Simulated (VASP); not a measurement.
# ScZn (Pm-3m) in VASP: a series of runs

One crystal, ScZn, is run at these levels: PBEsol; tasks: single point.

Everything below comes from runs of VASP 6.6.1. Logs are shortened: lines on timing, memory, paths and dates and some standing lists are left out, and cuts for length are marked.

## Step 1: The structure

The structure is cubic, space group Pm-3m (No. 221). The conventional cell has a = 3.334 Å, b = 3.334 Å, c = 3.334 Å, α = 90.00°, β = 90.00°, γ = 90.00°. Sc (site symmetry m-3m) has 8 Zn at 2.89 Å as nearest neighbours. Zn (site symmetry m-3m) is surrounded by 8 Sc at 2.89 Å.

The cell comes from a database or a generator and needn't be the stable form of this composition.

## Step 2: Single point, PBEsol

Contents of INCAR:

```
PREC = Accurate ; ENCUT = 520
EDIFF = 1E-7 ; ISMEAR = -1
SIGMA = 0.05 ; LREAL = False
LASPH = True ; NELM = 60
ALGO = Normal ; ISIF = 2
LWAVE = False ; LCHARG = True
GGA = PS ; LELF = True
LVHAR = True ; NBANDS = 18
```

Contents of KPOINTS:

```
regular mesh
0
Gamma
  9 9 9
```

Contents of POSCAR:

```
ScZn
1.0
    3.3340186900      0.0000000000      0.0000000000
    0.0000000000      3.3340186900      0.0000000000
    0.0000000000      0.0000000000      3.3340186900
Sc Zn
1 1
Direct
    0.0000000000      0.0000000000      0.0000000000
    0.5000000000      0.5000000000      0.5000000000
```

Potentials or basis: VASP PAW PBE potentials, release 64 (Sc_sv, Zn).

Run with:

```bash
cat potpaw_PBE.64/Sc_sv/POTCAR potpaw_PBE.64/Zn/POTCAR > POTCAR
mpirun -np 1 vasp_std > vasp.out
```

OUTCAR:

```text
PREC = Accurate
   ENCUT = 520
   EDIFF = 1E-7
   ISMEAR = -1
   LREAL = False
   LASPH = True
   NELM = 60
   ISIF = 2
   GGA = PS

 ion  position               nearest neighbor table
   1  0.000  0.000  0.000-   2 2.89   2 2.89   2 2.89   2 2.89   2 2.89   2 2.89   2 2.89   2 2.89

   2  0.500  0.500  0.500-   1 2.89   1 2.89   1 2.89   1 2.89   1 2.89   1 2.89   1 2.89   1 2.89

  LATTYP: Found a simple cubic cell.
 ALAT       =     3.3340186900

  Lattice vectors:

 A1 = (   3.3340186900,   0.0000000000,   0.0000000000)
 A2 = (   0.0000000000,   3.3340186900,   0.0000000000)
 A3 = (   0.0000000000,   0.0000000000,   3.3340186900)

Analysis of symmetry for initial positions (statically):
=====================================================================
 Subroutine PRICEL returns:
 Original cell was already a primitive cell.

 Routine SETGRP: Setting up the symmetry group for a
 simple cubic supercell.

 Subroutine GETGRP returns: Found 48 space group operations
 (whereof 48 operations were pure point group operations)
 out of a pool of 48 trial point group operations.

The static configuration has the point symmetry O_h .

Analysis of symmetry for dynamics (positions and initial velocities):
=====================================================================
 Subroutine PRICEL returns:
 Original cell was already a primitive cell.

 Routine SETGRP: Setting up the symmetry group for a
 simple cubic supercell.

 Subroutine GETGRP returns: Found 48 space group operations
 (whereof 48 operations were pure point group operations)
 out of a pool of 48 trial point group operations.

The dynamic configuration has the point symmetry O_h .

 Subroutine INISYM returns: Found 48 space group operations
 (whereof 48 operations are pure point group operations),
 and found     1 'primitive' translations

----------------------------------------------------------------------------------------

                                     Primitive cell

  volume of cell :      37.0599

  direct lattice vectors                    reciprocal lattice vectors
     3.334018690  0.000000000  0.000000000     0.299938331  0.000000000  0.000000000
     0.000000000  3.334018690  0.000000000     0.000000000  0.299938331  0.000000000
     0.000000000  0.000000000  3.334018690     0.000000000  0.000000000  0.299938331

  length of vectors
     3.334018690  3.334018690  3.334018690     0.299938331  0.299938331  0.299938331

  position of ions in fractional coordinates (direct lattice)
     0.000000000  0.000000000  0.000000000
     0.500000000  0.500000000  0.500000000

  ion indices of the primitive-cell ions
   primitive index   ion index
                 1           1
                 2           2

----------------------------------------------------------------------------------------

 KPOINTS: regular mesh

Automatic generation of k-mesh.
 Grid dimensions read from file:
 generate k-points for:    9    9    9

 Generating k-lattice:

  Cartesian coordinates                     Fractional coordinates (reciprocal lattice)
     0.033326481  0.000000000  0.000000000     0.111111111  0.000000000  0.000000000
     0.000000000  0.033326481  0.000000000     0.000000000  0.111111111  0.000000000
     0.000000000  0.000000000  0.033326481     0.000000000  0.000000000  0.111111111

  Length of vectors
     0.033326481  0.033326481  0.033326481

  Shift w.r.t. Gamma in fractional coordinates (k-lattice)
     0.000000000  0.000000000  0.000000000

 Subroutine IBZKPT returns following result:
 ===========================================

 Found     35 irreducible k-points:

 Following reciprocal coordinates:
            Coordinates               Weight
  0.000000  0.000000  0.000000      1.000000
  0.111111  0.000000  0.000000      6.000000
  0.222222  0.000000  0.000000      6.000000
  0.333333  0.000000  0.000000      6.000000
  0.444444  0.000000  0.000000      6.000000
  0.111111  0.111111  0.000000     12.000000
[... 16 lines left out ...]
  0.333333  0.333333  0.111111     24.000000
  0.444444  0.333333  0.111111     48.000000
 [... further k-points ...]
   k-points           NKPTS =     35   k-points in BZ     NKDIM =     35   number of bands    NBANDS=     18
   number of dos      NEDOS =    301   number of ions     NIONS =      2
   total plane-waves  NPLWV =  21952
   dimension x,y,z NGX =    28 NGY =   28 NGZ =   28
   dimension x,y,z NGXF=    56 NGYF=   56 NGZF=   56
   ions per type =               1   1
   NGX,Y,Z   is equivalent  to a cutoff of  13.96, 13.96, 13.96 a.u.
   NGXF,Y,Z  is equivalent  to a cutoff of  27.92, 27.92, 27.92 a.u.
 SYSTEM =  unknown system
   PREC   = accura    normal or accurate (medium, high low for compatibility)
   ISTART =      0    job   : 0-new  1-cont  2-samecut
   ICHARG =      2    charge: 1-file 2-atom 10-const
   ISPIN  =      1    spin polarized calculation?
   LNONCOLLINEAR =      F non collinear calculations
   LSORBIT =      F    spin-orbit coupling
   LASPH  =      T    aspherical Exc in radial PAW
   ENCUT  =  520.0 eV  38.22 Ry    6.18 a.u.   6.20  6.20  6.20*2*pi/ulx,y,z
   NELM   =     60;   NELMIN=  2; NELMDL= -5     # of ELM steps
   EDIFF  = 0.1E-06   stopping-criterion for ELM
   LREAL  =      F    real-space projection
   EDIFFG = 0.1E-05   stopping-criterion for IOM
   NSW    =      0    number of steps for IOM
   IBRION =     -1    ionic relax: 0-MD 1-quasi-New 2-CG
   NFREE  =      0    steps in history (QN), initial steepest desc. (CG)
   ISIF   =      2    stress and relaxation
   ISYM   =      2    0-nonsym 1-usesym 2-fastsym
   POTIM  = 0.5000    time-step for ionic-motion
   TEBEG  =    0.0;   TEEND  =   0.0 temperature during run
   PSTRESS=    0.0 pullay stress
   NELECT =      23.0000    total number of electrons
   NUPDOWN=      -1.0000    fix difference up-down
   EMIN   =  10.00;   EMAX   =-10.00  energy-range for DOS
   EFERMI =   0.00;   METHOD = LEGACY
   ISMEAR =    -1;   SIGMA  =   0.05  broadening in eV -4-tet -1-fermi 0-gaus
   EFERMI_NEDOS =   21; number of points for ismear=-14 and -15
   IALGO  =     38    algorithm
   IMIX   =      4    mixing-type and parameters
     AMIX     =   0.40;   BMIX     =  1.00
     AMIX_MAG =   1.60;   BMIX_MAG =  1.00
  volume/ion in A,a.u.               =      18.53       125.05
  Fermi-wavevector in a.u.,A,eV,Ry     =   1.396420  2.638851 26.531211  1.949989
  Thomas-Fermi vector in A             =   2.519776
   LORBIT       =      0    0 simple, 1 ext, 2 COOP (PROOUT), +10 PAW based schemes
   GGA     = PS    functional components
   LHFCALC =     F    Hartree Fock is set to
   AEXX    =    0.0000 exact exchange contribution
   IVDW    =     0    specifies the selected vdW correction
   LEPSILON=     F    determine dielectric tensor
   LRPA    =     F    only Hartree local field effects (RPA)
 non-spin polarized calculation
  energy-cutoff  :      520.00
  volume of cell :       37.06
 maximum number of plane-waves:      1021
 NGX is ok and might be reduce to    28
   NGX = 13   NGY = 13   NGZ = 13

 number of electron      22.9999995 magnetization

 Free energy of the ion-electron system (eV)
  ---------------------------------------------------
  ext. energy  EPLUGINS =         0.00000000
  ---------------------------------------------------
  free energy    TOTEN  =        -8.96167845 eV

  energy without entropy =       -8.94631716  energy(sigma->0) =       -8.95399781

 E-fermi :   3.5920     XC(G=0): -10.9981

 val. band max:        3.5369126756   @ k =   0.3333   0.2222   0.2222
 cond. band min:       3.6122155856   @ k =   0.1111   0.0000   0.0000
 fundamental gap:      0.0753029100
 Fermi energy:         3.5919765132

 k-point     1 :       0.0000    0.0000    0.0000
  band No.  band energies     occupation
      1     -45.8154      2.00000
      2     -24.4502      2.00000
      3     -24.4502      2.00000
      4     -24.4502      2.00000
      5      -4.0641      2.00000
      6      -3.5469      2.00000
[... 10 lines left out ...]
     17       9.0729      0.00000
     18       9.0729      0.00000

 k-point     2 :       0.1111    0.0000    0.0000
  band No.  band energies     occupation
      1     -45.8134      2.00000
      2     -24.4727      2.00000
      3     -24.4483      2.00000
      4     -24.4483      2.00000
      5      -3.8805      2.00000
      6      -3.5362      2.00000
[... 10 lines left out ...]
     17       9.5896      0.00000
     18       9.5896      0.00000

 k-point     3 :       0.2222    0.0000    0.0000
  band No.  band energies     occupation
      1     -45.8086      2.00000
      2     -24.5296      2.00000
      3     -24.4435      2.00000
      4     -24.4435      2.00000
      5      -3.5247      2.00000
      6      -3.5090      2.00000
[... 10 lines left out ...]
     17      10.7209      0.00000
     18      10.7209      0.00000

 k-point     4 :       0.3333    0.0000    0.0000
  band No.  band energies     occupation
      1     -45.8030      2.00000
      2     -24.5934      2.00000
      3     -24.4381      2.00000
      4     -24.4381      2.00000
      5      -3.4780      2.00000
      6      -3.4291      2.00000
[... 375 lines left out ...]
      4     -24.4484      2.00000
      5      -3.4356      2.00000
      6      -3.4071      2.00000
[... 10 lines left out ...]
     17      10.1400      0.00000
     18      12.0910      0.00000

 k-point    23 :       0.3333    0.3333    0.1111
  band No.  band energies     occupation
      1     -45.7892      2.00000
      2     -24.5743      2.00000
      3     -24.5695      2.00000
      4     -24.4464      2.00000
      5      -3.4708      2.00000
      6      -3.4122      2.00000
[... 10 lines left out ...]
     17       8.9186      0.00000
     18      11.7275      0.00000

 k-point    24 :       0.4444    0.3333    0.1111
  band No.  band energies     occupation
      1     -45.7857      2.00000
      2     -24.6110      2.00000
      3     -24.5664      2.00000
      4     -24.4425      2.00000
      5      -3.5075      2.00000
      6      -3.4103      2.00000
[... 10 lines left out ...]
     17       9.1052      0.00000
     18      10.8152      0.00000

 [... further k-points ...]

------------------------ aborting loop because EDIFF is reached ----------------------------------------

  FORCE on cell =-STRESS in cart. coord.  units (eV):
  Direction    XX          YY          ZZ          XY          YZ          ZX
  --------------------------------------------------------------------------------------
  -------------------------------------------------------------------------------------
  Total       -0.4930938     -0.4930938     -0.4930938      0.0000000     -0.0000000      0.0000000
  in kB      -21.3174892    -21.3174892    -21.3174892      0.0000000     -0.0000000      0.0000000
  external PRESSURE =     -21.3174892 kB  Pullay stress =       0.0000000 kB

 VOLUME and BASIS-vectors are now :
 -----------------------------------------------------------------------------
  energy-cutoff  :      520.00
  volume of cell :       37.06
      direct lattice vectors                 reciprocal lattice vectors
     3.334018690  0.000000000  0.000000000     0.299938331  0.000000000  0.000000000
     0.000000000  3.334018690  0.000000000     0.000000000  0.299938331  0.000000000
     0.000000000  0.000000000  3.334018690     0.000000000  0.000000000  0.299938331

 POSITION                                       TOTAL-FORCE (eV/Angst)
 -----------------------------------------------------------------------------------
      0.00000      0.00000      0.00000         0.000000      0.000000      0.000000
      1.66701      1.66701      1.66701         0.000000      0.000000      0.000000
 -----------------------------------------------------------------------------------
    total drift:                                0.000000      0.000000      0.000000

  FREE ENERGIE OF THE ION-ELECTRON SYSTEM (eV)
  ---------------------------------------------------
  free  energy   TOTEN  =        -8.9616784509 eV

  energy  without entropy=       -8.9463171618  energy(sigma->0) =       -8.95399781
```

It took 22 s on 1 thread of Intel Xeon 6975P-C (Granite Rapids), shared host; peak memory 0.16 GiB.

What came out:

| Item | Value |
| --- | --- |
| Free energy | -8.9617 eV |
| Pressure | -2.1 GPa |
| Band gap on the k mesh | none (metal or under the smearing width) |

Caveat: the PAW data sets were made with another functional, which shifts forces and pressure a little.

## Step 3: Single point, PBEsol

Contents of INCAR:

```
SYSTEM = ScZn
PREC     = Accurate       ! precision mode
ENCUT    = 520            ! plane-wave cutoff, eV
EDIFF    = 1E-6           ! SCF threshold, eV
ISMEAR   = -1             ! smearing method
SIGMA    = 0.05           ! smearing width, eV
LREAL    = .False.        ! projectors in reciprocal space
LASPH    = .True.         ! aspherical terms in the spheres
NELM     = 60             ! most SCF steps
ALGO     = Normal         ! electronic algorithm
ISIF     = 2              ! what is computed and relaxed
LWAVE    = .False.        ! write WAVECAR
LCHARG   = .False.        ! write CHGCAR
GGA      = PS             ! functional
NBANDS   = 18             ! bands
```

Contents of KPOINTS:

```
regular mesh
0
Gamma
  9 9 9
  0 0 0
```

POSCAR is that of step 2.

Potentials or basis: VASP PAW PBE potentials, release 64 (Sc_sv, Zn).

Run with:

```bash
cat potpaw_PBE.64/Sc_sv/POTCAR potpaw_PBE.64/Zn/POTCAR > POTCAR
mpirun -np 1 vasp_std > vasp.out
```

It took 19 s on 1 thread of Intel Xeon 6975P-C (Granite Rapids), shared host; peak memory 0.16 GiB.

The run converged. Its results:

| Property | Result |
| --- | --- |
| Free energy | -8.9617 eV |
| Pressure | -2.2 GPa |
| Band gap on the k mesh | none (metal or under the smearing width) |

Levels at points of the mesh, in eV from the Fermi level:
```tsv
k point	band 8	band 9	band 10	band 11	band 12	band 13	band 14	band 15	band 16	band 17
(0.00, 0.00, 0.00)	-6.84	-6.84	-6.84	0.10	0.10	2.97	2.97	2.97	5.48	5.48
```

Caveat: the PAW data sets were made with another functional, which shifts forces and pressure a little.
